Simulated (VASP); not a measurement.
# Ga3Pt2 (P-3m1) in VASP: single point with r2SCAN

Aim: the single point of Ga3Pt2 with r2SCAN.

Program: VASP 6.6.1. These are calculated values, not measurements. Logs are shortened: lines on timing, memory, paths and dates and some standing lists are left out, and cuts for length are marked.

### 1 The cell of the first run

Symmetry: P-3m1, No. 164, trigonal system. Conventional cell: a = 4.318 Å, b = 4.318 Å, c = 5.374 Å, α = 90.00°, β = 90.00°, γ = 120.00°. Within 3.5 Å of Ga (site symmetry -3m) lie 6 Pt at 2.65 Å and 6 Ga at 3.14 Å. Within 3.4 Å of Ga (site symmetry 3m) lie 5 Pt at 2.56 to 2.81 Å and 6 Ga at 2.94 to 3.14 Å. Within 3.4 Å of Pt (site symmetry 3m) lie 8 Ga at 2.56 to 2.81 Å and 3 Pt at 3.08 Å.

### 2 Single point, r2SCAN

Input file POSCAR:

```
Ga3Pt2
1.0
    4.3178840885     -0.0000000029      0.0000000000
   -2.1589420418      3.7393973127      0.0000000000
    0.0000000000      0.0000000000      5.3737224100
Ga Pt
3 2
Direct
    0.0000000000      0.0000000000      0.0000000000
    0.3333333333      0.6666666667      0.6445730299
    0.6666666667      0.3333333333      0.3554269701
    0.3333333333      0.6666666667      0.1681547385
    0.6666666667      0.3333333333      0.8318452615
```

Input file INCAR.step1:

```
SYSTEM = Ga3Pt2
PREC = Accurate ; ENCUT = 520
ISMEAR = -1 ; SIGMA = 0.1
LREAL = .False. ; LASPH = .True.
NELM = 100 ; NBANDS = 38
GGA = PE ; ALGO = Normal
EDIFF = 1E-4 ; LWAVE = .True.
LCHARG = .False.
```

Input file INCAR.step2:

```
SYSTEM = Ga3Pt2
PREC = Accurate ; ENCUT = 520
EDIFF = 1E-6 ; ISMEAR = -1
SIGMA = 0.1 ; LREAL = .False.
LASPH = .True. ; NELM = 100
ALGO = Normal ; ISIF = 2
LWAVE = .False. ; LCHARG = .False.
METAGGA = R2SCAN ; LMIXTAU = .True.
NBANDS = 38 ; ISTART = 1
```

Input file KPOINTS:

```
Automatic mesh
0
Gamma
  9 9 7
  0 0 0
```

Potentials or basis: VASP PAW PBE potentials, release 64 (Ga_d, Pt).

The run is started by

```sh
$ cat potpaw_PBE.64/Ga_d/POTCAR potpaw_PBE.64/Pt/POTCAR > POTCAR
$ cp INCAR.step1 INCAR
$ mpirun -np 1 vasp_std > vasp.out
$ cp INCAR.step2 INCAR
$ mpirun -np 1 vasp_std > vasp.out
```

OUTCAR:

```text
SYSTEM = Ga3Pt2
   PREC = Accurate
   ENCUT = 520
   EDIFF = 1E-6
   ISMEAR = -1
   LREAL = .False.
   LASPH = .True.
   NELM = 100
   ISIF = 2
   METAGGA = R2SCAN
   ISTART = 1

 ion  position               nearest neighbor table
   1  0.000  0.000  0.000-   4 2.65   5 2.65   5 2.65   4 2.65   5 2.65   4 2.65
   2  0.333  0.667  0.645-   4 2.56   5 2.69   5 2.69   5 2.69   4 2.81
   3  0.667  0.333  0.355-   5 2.56   4 2.69   4 2.69   4 2.69   5 2.81
   4  0.333  0.667  0.168-   2 2.56   1 2.65   1 2.65   1 2.65   3 2.69   3 2.69   3 2.69   2 2.81
                             5 3.08   5 3.08   5 3.08
   5  0.667  0.333  0.832-   3 2.56   1 2.65   1 2.65   1 2.65   2 2.69   2 2.69   2 2.69   3 2.81
                             4 3.08   4 3.08   4 3.08

  LATTYP: Found a hexagonal cell.
 ALAT       =     4.3178840885
 C/A-ratio  =     1.2445267867

  Lattice vectors:

 A1 = (   4.3178840885,  -0.0000000029,   0.0000000000)
 A2 = (  -2.1589420418,   3.7393973127,   0.0000000000)
 A3 = (   0.0000000000,   0.0000000000,   5.3737224100)

Analysis of symmetry for initial positions (statically):
=====================================================================
 Subroutine PRICEL returns:
 Original cell was already a primitive cell.

 Routine SETGRP: Setting up the symmetry group for a
 hexagonal supercell.

 Subroutine GETGRP returns: Found 12 space group operations
 (whereof 12 operations were pure point group operations)
 out of a pool of 24 trial point group operations.

The static configuration has the point symmetry D_3d.

Analysis of symmetry for dynamics (positions and initial velocities):
=====================================================================
 Subroutine PRICEL returns:
 Original cell was already a primitive cell.

 Routine SETGRP: Setting up the symmetry group for a
 hexagonal supercell.

 Subroutine GETGRP returns: Found 12 space group operations
 (whereof 12 operations were pure point group operations)
 out of a pool of 24 trial point group operations.

The dynamic configuration has the point symmetry D_3d.

 Subroutine INISYM returns: Found 12 space group operations
 (whereof 12 operations are pure point group operations),
 and found     1 'primitive' translations

----------------------------------------------------------------------------------------

                                     Primitive cell

  volume of cell :      86.7656

  direct lattice vectors                    reciprocal lattice vectors
     4.317884088 -0.000000003  0.000000000     0.231594915  0.133711387  0.000000000
    -2.158942042  3.739397313  0.000000000     0.000000000  0.267422773  0.000000000
     0.000000000  0.000000000  5.373722410     0.000000000  0.000000000  0.186090744

  length of vectors
     4.317884088  4.317884089  5.373722410     0.267422773  0.267422773  0.186090744

  position of ions in fractional coordinates (direct lattice)
     0.000000000  0.000000000  0.000000000
     0.333333333  0.666666667  0.644573030
     0.666666667  0.333333333  0.355426970
     0.333333333  0.666666667  0.168154739
     0.666666667  0.333333333  0.831845261

  ion indices of the primitive-cell ions
   primitive index   ion index
                 1           1
                 2           2
                 3           3
                 4           4
                 5           5

----------------------------------------------------------------------------------------

 KPOINTS: Automatic mesh

Automatic generation of k-mesh.
 Grid dimensions read from file:
 generate k-points for:    9    9    7

 Generating k-lattice:

  Cartesian coordinates                     Fractional coordinates (reciprocal lattice)
     0.025732768  0.014856821  0.000000000     0.111111111  0.000000000  0.000000000
     0.000000000  0.029713641  0.000000000     0.000000000  0.111111111  0.000000000
     0.000000000  0.000000000  0.026584392     0.000000000  0.000000000  0.142857143

  Length of vectors
     0.029713641  0.029713641  0.026584392

  Shift w.r.t. Gamma in fractional coordinates (k-lattice)
     0.000000000  0.000000000  0.000000000

 Subroutine IBZKPT returns following result:
 ===========================================

 Found     69 irreducible k-points:

 Following reciprocal coordinates:
            Coordinates               Weight
  0.000000  0.000000  0.000000      1.000000
  0.111111  0.000000  0.000000      6.000000
  0.222222  0.000000  0.000000      6.000000
  0.333333  0.000000  0.000000      6.000000
  0.444444  0.000000  0.000000      6.000000
  0.111111  0.111111  0.000000      6.000000
[... 16 lines left out ...]
  0.222222  0.111111  0.142857     12.000000
 -0.111111  0.333333  0.142857     12.000000
 [... further k-points ...]
   k-points           NKPTS =     69   k-points in BZ     NKDIM =     69   number of bands    NBANDS=     38
   number of dos      NEDOS =    301   number of ions     NIONS =      5
   total plane-waves  NPLWV =  40960
   dimension x,y,z NGX =    32 NGY =   32 NGZ =   40
   dimension x,y,z NGXF=    64 NGYF=   64 NGZF=   80
   ions per type =               3   2
   NGX,Y,Z   is equivalent  to a cutoff of  12.32, 12.32, 12.37 a.u.
   NGXF,Y,Z  is equivalent  to a cutoff of  24.64, 24.64, 24.75 a.u.
 SYSTEM =  Ga3Pt2
   PREC   = accura    normal or accurate (medium, high low for compatibility)
   ISTART =      1    job   : 0-new  1-cont  2-samecut
   ICHARG =      0    charge: 1-file 2-atom 10-const
   ISPIN  =      1    spin polarized calculation?
   LNONCOLLINEAR =      F non collinear calculations
   LSORBIT =      F    spin-orbit coupling
   LASPH  =      T    aspherical Exc in radial PAW
   ENCUT  =  520.0 eV  38.22 Ry    6.18 a.u.   8.03  8.03  9.99*2*pi/ulx,y,z
   NELM   =    100;   NELMIN=  2; NELMDL=  0     # of ELM steps
   EDIFF  = 0.1E-05   stopping-criterion for ELM
   LREAL  =      F    real-space projection
   EDIFFG = 0.1E-04   stopping-criterion for IOM
   NSW    =      0    number of steps for IOM
   IBRION =     -1    ionic relax: 0-MD 1-quasi-New 2-CG
   NFREE  =      0    steps in history (QN), initial steepest desc. (CG)
   ISIF   =      2    stress and relaxation
   ISYM   =      2    0-nonsym 1-usesym 2-fastsym
   POTIM  = 0.5000    time-step for ionic-motion
   TEBEG  =    0.0;   TEEND  =   0.0 temperature during run
   PSTRESS=    0.0 pullay stress
   NELECT =      59.0000    total number of electrons
   NUPDOWN=      -1.0000    fix difference up-down
   EMIN   =  10.00;   EMAX   =-10.00  energy-range for DOS
   EFERMI =   0.00;   METHOD = LEGACY
   ISMEAR =    -1;   SIGMA  =   0.10  broadening in eV -4-tet -1-fermi 0-gaus
   EFERMI_NEDOS =   21; number of points for ismear=-14 and -15
   IALGO  =     38    algorithm
   IMIX   =      4    mixing-type and parameters
     AMIX     =   0.40;   BMIX     =  1.00
     AMIX_MAG =   1.60;   BMIX_MAG =  1.00
  volume/ion in A,a.u.               =      17.35       117.10
  Fermi-wavevector in a.u.,A,eV,Ry     =   1.439604  2.720456 28.197506  2.072458
  Thomas-Fermi vector in A             =   2.558441
   LORBIT       =      0    0 simple, 1 ext, 2 COOP (PROOUT), +10 PAW based schemes
   METAGGA = R2SCAN    functional components
   LHFCALC =     F    Hartree Fock is set to
   AEXX    =    0.0000 exact exchange contribution
   IVDW    =     0    specifies the selected vdW correction
   LEPSILON=     F    determine dielectric tensor
   LRPA    =     F    only Hartree local field effects (RPA)
 non-spin polarized calculation
  energy-cutoff  :      520.00
  volume of cell :       86.77
 maximum number of plane-waves:      2361
   NGX = 17   NGY = 17   NGZ = 19

 number of electron      59.0000005 magnetization

 Free energy of the ion-electron system (eV)
  ---------------------------------------------------
  ext. energy  EPLUGINS =         0.00000000
  ---------------------------------------------------
  free energy    TOTEN  =      -140.46442969 eV

  energy without entropy =     -140.42942280  energy(sigma->0) =     -140.44692625

 E-fermi :   7.3594     XC(G=0): -12.8933

 val. band max:        7.2704085823   @ k =   0.0000   0.3333   0.2857
 cond. band min:       7.4556349977   @ k =   0.2222   0.0000   0.0000
 fundamental gap:      0.1852264153
 Fermi energy:         7.3593818987

 k-point     1 :       0.0000    0.0000    0.0000
  band No.  band energies     occupation
      1      -8.3036      2.00000
      2      -8.3035      2.00000
      3      -8.2653      2.00000
      4      -8.2373      2.00000
      5      -8.2373      2.00000
      6      -8.1751      2.00000
[... 30 lines left out ...]
     37      12.9378      0.00000
     38      14.7641      0.00000

 k-point     2 :       0.1111    0.0000    0.0000
  band No.  band energies     occupation
      1      -8.2984      2.00000
      2      -8.2939      2.00000
      3      -8.2670      2.00000
      4      -8.2440      2.00000
      5      -8.2361      2.00000
      6      -8.1688      2.00000
[... 30 lines left out ...]
     37      12.9911      0.00000
     38      13.8512      0.00000

 k-point     3 :       0.2222    0.0000    0.0000
  band No.  band energies     occupation
      1      -8.2847      2.00000
      2      -8.2775      2.00000
      3      -8.2675      2.00000
      4      -8.2504      2.00000
      5      -8.2323      2.00000
      6      -8.1596      2.00000
[... 30 lines left out ...]
     37      13.4247      0.00000
     38      14.1578      0.00000

 k-point     4 :       0.3333    0.0000    0.0000
  band No.  band energies     occupation
      1      -8.2911      2.00000
      2      -8.2680      2.00000
      3      -8.2558      2.00000
      4      -8.2350      2.00000
      5      -8.2251      2.00000
      6      -8.1582      2.00000
[... 30 lines left out ...]
     37      13.7550      0.00000
     38      15.4173      0.00000
[... 703 lines left out ...]
      4      -8.2472      2.00000
      5      -8.2333      2.00000
      6      -8.1641      2.00000
[... 30 lines left out ...]
     37      13.5776      0.00000
     38      14.1590      0.00000

 k-point    23 :       0.2222    0.1111    0.1429
  band No.  band energies     occupation
      1      -8.2815      2.00000
      2      -8.2735      2.00000
      3      -8.2635      2.00000
      4      -8.2378      2.00000
      5      -8.2284      2.00000
      6      -8.1686      2.00000
[... 30 lines left out ...]
     37      13.8708      0.00000
     38      14.6092      0.00000

 k-point    24 :      -0.1111    0.3333    0.1429
  band No.  band energies     occupation
      1      -8.2825      2.00000
      2      -8.2681      2.00000
      3      -8.2614      2.00000
      4      -8.2388      2.00000
      5      -8.2242      2.00000
      6      -8.1736      2.00000
[... 30 lines left out ...]
     37      14.2131      0.00000
     38      14.6667      0.00000

 [... further k-points ...]

------------------------ aborting loop because EDIFF is reached ----------------------------------------

  FORCE on cell =-STRESS in cart. coord.  units (eV):
  Direction    XX          YY          ZZ          XY          YZ          ZX
  --------------------------------------------------------------------------------------
  -------------------------------------------------------------------------------------
  Total       -3.9571407     -3.9571407     -4.2591348      0.0000000     -0.0000000      0.0000000
  in kB      -73.0708656    -73.0708656    -78.6473601      0.0000000     -0.0000000      0.0000000
  external PRESSURE =     -74.9296971 kB  Pullay stress =       0.0000000 kB

 VOLUME and BASIS-vectors are now :
 -----------------------------------------------------------------------------
  energy-cutoff  :      520.00
  volume of cell :       86.77
      direct lattice vectors                 reciprocal lattice vectors
     4.317884088 -0.000000003  0.000000000     0.231594915  0.133711387  0.000000000
    -2.158942042  3.739397313  0.000000000     0.000000000  0.267422773  0.000000000
     0.000000000  0.000000000  5.373722410     0.000000000  0.000000000  0.186090744

 POSITION                                       TOTAL-FORCE (eV/Angst)
 -----------------------------------------------------------------------------------
      0.00000      0.00000      0.00000         0.000000      0.000000      0.000000
      0.00000      2.49293      3.46376        -0.000000     -0.000000     -0.018232
      2.15894      1.24647      1.90997         0.000000      0.000000      0.018232
      0.00000      2.49293      0.90362         0.000000     -0.000000     -0.001070
      2.15894      1.24647      4.47011         0.000000     -0.000000      0.001070
 -----------------------------------------------------------------------------------
    total drift:                               -0.000000      0.000000      0.000000

  FREE ENERGIE OF THE ION-ELECTRON SYSTEM (eV)
  ---------------------------------------------------
  free  energy   TOTEN  =      -140.4644296937 eV

  energy  without entropy=     -140.4294227999  energy(sigma->0) =     -140.44692625
```

Run time: 10 min. Hardware: 1 thread of Intel Xeon Platinum 8259CL at 2.50GHz (Skylake/Cascade Lake), shared host; peak memory 0.33 GiB.

Results:

```
Free energy            : -140.4644 eV
Pressure               : -7.5 GPa
Largest force          : 0.018 eV/Å
Band gap on the k mesh : zero (an odd number of electrons rules out a gap without spin polarisation)
```

Forces on the atoms (eV/Å):
```
Ga   0.000  0.000  0.000
Ga   0.000  0.000 -0.018
Ga   0.000  0.000  0.018
Pt   0.000  0.000 -0.001
Pt   0.000  0.000  0.001
```

Caveat: the cell stands under tension; the PAW data sets were made with another functional, which shifts forces and pressure a little; spin-orbit coupling is left out, which moves the levels of the heavy elements.
